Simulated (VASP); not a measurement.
# CSO (R3m) in VASP: single point with PBEsol

Aim: the single point of CSO with PBEsol.

Program: VASP 6.6.1. These are calculated values, not measurements. Logs are shortened: lines on timing, memory, paths and dates and some standing lists are left out, and cuts for length are marked.

### Step 1. The cell of the first run

Symmetry: R3m, No. 160, trigonal system. The conventional cell has a = 6.588 Å, b = 6.588 Å, c = 6.071 Å, α = 90.00°, β = 90.00°, γ = 120.00°. C (site symmetry 3m) has 1 O at 1.18 Å and 1 S at 1.56 Å within 1.6 Å. Within 2.1 Å of S (site symmetry 3m) lie 1 C at 1.56 Å. Within 1.6 Å of O (site symmetry 3m) lie 1 C at 1.18 Å.

### Step 2. Single point, PBEsol

INCAR reads:

```
SYSTEM = CSO
  PREC = Accurate
  ENCUT = 600
  EDIFF = 1E-6
  ISMEAR = 0
  SIGMA = 0.01
  LREAL = .False.
  LASPH = .True.
  NELM = 120
  ALGO = Normal
  ISIF = 2
  LWAVE = .False.
  LCHARG = .False.
  GGA = PS
  NBANDS = 15
  GGA_COMPAT = .False.
```

KPOINTS reads:

```
regular mesh
0
Gamma
  3 3 3
  0 0 0
```

POSCAR reads:

```
CSO
1.0
    3.2939890000      1.9017850000      2.0235200000
   -3.2939890000      1.9017850000      2.0235200000
    0.0000000000     -3.8035710000      2.0235200000
C S O
1 1 1
Direct
    0.7977030000      0.7977030000      0.7977030000
    0.5410040000      0.5410040000      0.5410040000
    0.9914930000      0.9914930000      0.9914930000
```

Potentials or basis: VASP PAW PBE potentials, release 64 (C, S, O).

The run is started by

```console
$ cat potpaw_PBE.64/C/POTCAR potpaw_PBE.64/S/POTCAR potpaw_PBE.64/O/POTCAR > POTCAR
$ mpirun -np 1 vasp_std > vasp.out
```

OUTCAR:

```text
SYSTEM = CSO
   PREC = Accurate
   ENCUT = 600
   EDIFF = 1E-6
   ISMEAR = 0
   LREAL = .False.
   LASPH = .True.
   NELM = 120
   ISIF = 2
   GGA = PS

 ion  position               nearest neighbor table
   1  0.798  0.798  0.798-   3 1.18   2 1.56
   2  0.541  0.541  0.541-   1 1.56
   3  0.991  0.991  0.991-   1 1.18

  LATTYP: Found a trigonal (rhomboedric) cell.
 ALAT       =     4.3083390700
 COS(alpha) =    -0.1691077240

  Lattice vectors:

 A1 = (   3.2939890000,   1.9017850000,   2.0235200000)
 A2 = (  -3.2939890000,   1.9017850000,   2.0235200000)
 A3 = (   0.0000000000,  -3.8035710000,   2.0235200000)

Analysis of symmetry for initial positions (statically):
=====================================================================
 Subroutine PRICEL returns:
 Original cell was already a primitive cell.

 Routine SETGRP: Setting up the symmetry group for a
 trigonal (rhombohedral) supercell.

 Subroutine GETGRP returns: Found  6 space group operations
 (whereof  6 operations were pure point group operations)
 out of a pool of 12 trial point group operations.

The static configuration has the point symmetry C_3v.

Analysis of symmetry for dynamics (positions and initial velocities):
=====================================================================
 Subroutine PRICEL returns:
 Original cell was already a primitive cell.

 Routine SETGRP: Setting up the symmetry group for a
 trigonal (rhombohedral) supercell.

 Subroutine GETGRP returns: Found  6 space group operations
 (whereof  6 operations were pure point group operations)
 out of a pool of 12 trial point group operations.

The dynamic configuration has the point symmetry C_3v.

 Subroutine INISYM returns: Found  6 space group operations
 (whereof  6 operations are pure point group operations),
 and found     1 'primitive' translations

----------------------------------------------------------------------------------------

                                     Primitive cell

  volume of cell :      76.0576

  direct lattice vectors                    reciprocal lattice vectors
     3.293989000  1.901785000  2.023520000     0.151791642  0.087636950  0.164729463
    -3.293989000  1.901785000  2.023520000    -0.151791642  0.087636950  0.164729463
     0.000000000 -3.803571000  2.023520000     0.000000000 -0.175273901  0.164729419

  length of vectors
     4.308338764  4.308338764  4.308339070     0.240534267  0.240534267  0.240534243

[... 75 lines left out ...]
   NUPDOWN=      -1.0000    fix difference up-down
   EMIN   =  10.00;   EMAX   =-10.00  energy-range for DOS
   EFERMI =   0.00;   METHOD = LEGACY
   ISMEAR =     0;   SIGMA  =   0.01  broadening in eV -4-tet -1-fermi 0-gaus
   EFERMI_NEDOS =   21; number of points for ismear=-14 and -15
   IALGO  =     38    algorithm
   IMIX   =      4    mixing-type and parameters
     AMIX     =   0.40;   BMIX     =  1.00
     AMIX_MAG =   1.60;   BMIX_MAG =  1.00
  volume/ion in A,a.u.               =      25.35       171.09
  Fermi-wavevector in a.u.,A,eV,Ry     =   0.973645  1.839923 12.898117  0.947985
  Thomas-Fermi vector in A             =   2.104041
   LORBIT       =      0    0 simple, 1 ext, 2 COOP (PROOUT), +10 PAW based schemes
   GGA     = PS    functional components
   LHFCALC =     F    Hartree Fock is set to
   AEXX    =    0.0000 exact exchange contribution
   IVDW    =     0    specifies the selected vdW correction
   LEPSILON=     F    determine dielectric tensor
   LRPA    =     F    only Hartree local field effects (RPA)
 non-spin polarized calculation
 Gauss-broadening in eV      SIGMA  =   0.01
  energy-cutoff  :      600.00
  volume of cell :       76.06
 maximum number of plane-waves:      2547
 NGX is ok and might be reduce to    36
   NGX = 17   NGY = 17   NGZ = 17

 number of electron      15.9999999 magnetization

 Free energy of the ion-electron system (eV)
  ---------------------------------------------------
  ext. energy  EPLUGINS =         0.00000000
  ---------------------------------------------------
  free energy    TOTEN  =       -20.59595150 eV

  energy without entropy =      -20.59595150  energy(sigma->0) =      -20.59595150

 E-fermi :  -2.5855     XC(G=0):  -6.7992

 val. band max:       -2.7094178630   @ k =   0.3333  -0.0000  -0.0000
 cond. band min:       2.2798210309   @ k =   0.0000   0.0000   0.0000
 fundamental gap:      4.9892388939
 Fermi energy:        -2.5854615905

 k-point     1 :       0.0000    0.0000    0.0000
  band No.  band energies     occupation
      1     -23.7917      2.00000
      2     -15.9599      2.00000
      3      -9.0105      2.00000
      4      -6.7988      2.00000
      5      -6.7988      2.00000
      6      -6.6960      2.00000
      7      -2.8094      2.00000
      8      -2.8094      2.00000
      9       2.2798      0.00000
     10       2.2798      0.00000
     11       2.9408      0.00000
     12       5.9617      0.00000
     13       9.0091      0.00000
     14       9.0091      0.00000
[... 77 lines left out ...]
      2     -15.9007      2.00000
      3      -8.7721      2.00000
      4      -7.1453      2.00000
      5      -7.0474      2.00000
      6      -7.0161      2.00000
      7      -3.0870      2.00000
      8      -2.9605      2.00000
      9       2.7264      0.00000
     10       2.8793      0.00000
     11       5.0077      0.00000
     12       6.2706      0.00000
     13       7.3034      0.00000
     14       7.9962      0.00000
     15       9.5036      0.00000

------------------------ aborting loop because EDIFF is reached ----------------------------------------

  FORCE on cell =-STRESS in cart. coord.  units (eV):
  Direction    XX          YY          ZZ          XY          YZ          ZX
  --------------------------------------------------------------------------------------
  -------------------------------------------------------------------------------------
  Total       -0.0748864     -0.0748863     -0.5792325      0.0000000      0.0000001     -0.0000000
  in kB       -1.5775054     -1.5775053    -12.2017217      0.0000000      0.0000020     -0.0000000
  external PRESSURE =      -5.1189108 kB  Pullay stress =       0.0000000 kB

 VOLUME and BASIS-vectors are now :
 -----------------------------------------------------------------------------
  energy-cutoff  :      600.00
  volume of cell :       76.06
      direct lattice vectors                 reciprocal lattice vectors
     3.293989000  1.901785000  2.023520000     0.151791642  0.087636950  0.164729463
    -3.293989000  1.901785000  2.023520000    -0.151791642  0.087636950  0.164729463
     0.000000000 -3.803571000  2.023520000     0.000000000 -0.175273901  0.164729419

 POSITION                                       TOTAL-FORCE (eV/Angst)
 -----------------------------------------------------------------------------------
      0.00000     -0.00000      4.84250         0.000000     -0.000000      0.105471
      0.00000     -0.00000      3.28420         0.000000     -0.000000      0.112036
      0.00000     -0.00000      6.01892         0.000000      0.000000     -0.217507
 -----------------------------------------------------------------------------------
    total drift:                                0.000000     -0.000004     -0.000262

  FREE ENERGIE OF THE ION-ELECTRON SYSTEM (eV)
  ---------------------------------------------------
  free  energy   TOTEN  =       -20.5959515048 eV

  energy  without entropy=      -20.5959515048  energy(sigma->0) =      -20.59595150
```

stdout:

```text
POSCAR found type information on POSCAR C S O
 POSCAR found :  3 types and       3 ions
 scaLAPACK will be used
 -----------------------------------------------------------------------------
|                                                                             |
|                                                                             |
|     You enforced a specific xc type in the INCAR file but a different       |
|     I HOPE YOU KNOW WHAT YOU ARE DOING!                                     |
|                                                                             |
 -----------------------------------------------------------------------------

 LDA part: xc-table for (Slater+PW92), standard interpolation
 POSCAR, INCAR and KPOINTS ok, starting setup
 FFT: planning ... GRIDC
 FFT: planning ... GRID_SOFT
 FFT: planning ... GRID
 WAVECAR not read
 entering main loop
```

Run time: 16 s. Hardware: 1 thread of Intel Xeon 8259CL, shared host; peak memory 0.2 GiB.

What came out:

```
Free energy            : -20.5960 eV
Pressure               : -0.5 GPa
Largest force          : 0.218 eV/Å
Band gap on the k mesh : 4.99 eV (least direct gap 5.08 eV)
```

Forces on the atoms (eV/Å):
```
C    0.000  0.000  0.105
S    0.000  0.000  0.112
O    0.000  0.000 -0.218
```

Levels at points of the mesh, in eV from the valence-band top:
| k point | band 4 | band 5 | band 6 | band 7 | band 8 | band 9 | band 10 | band 11 | band 12 | band 13 |
| --- | --- | --- | --- | --- | --- | --- | --- | --- | --- | --- |
| (0.00, 0.00, 0.00) | -4.09 | -4.09 | -3.99 | -0.10 | -0.10 | 4.99 | 4.99 | 5.65 | 8.67 | 11.72 |

Caveat: the k points lie up to 0.50 Å⁻¹ apart; this functional lacks dispersion, which holds the molecules together, so the pressure and a relaxed volume are unreliable; the PAW data sets were made with another functional, which shifts forces and pressure a little.
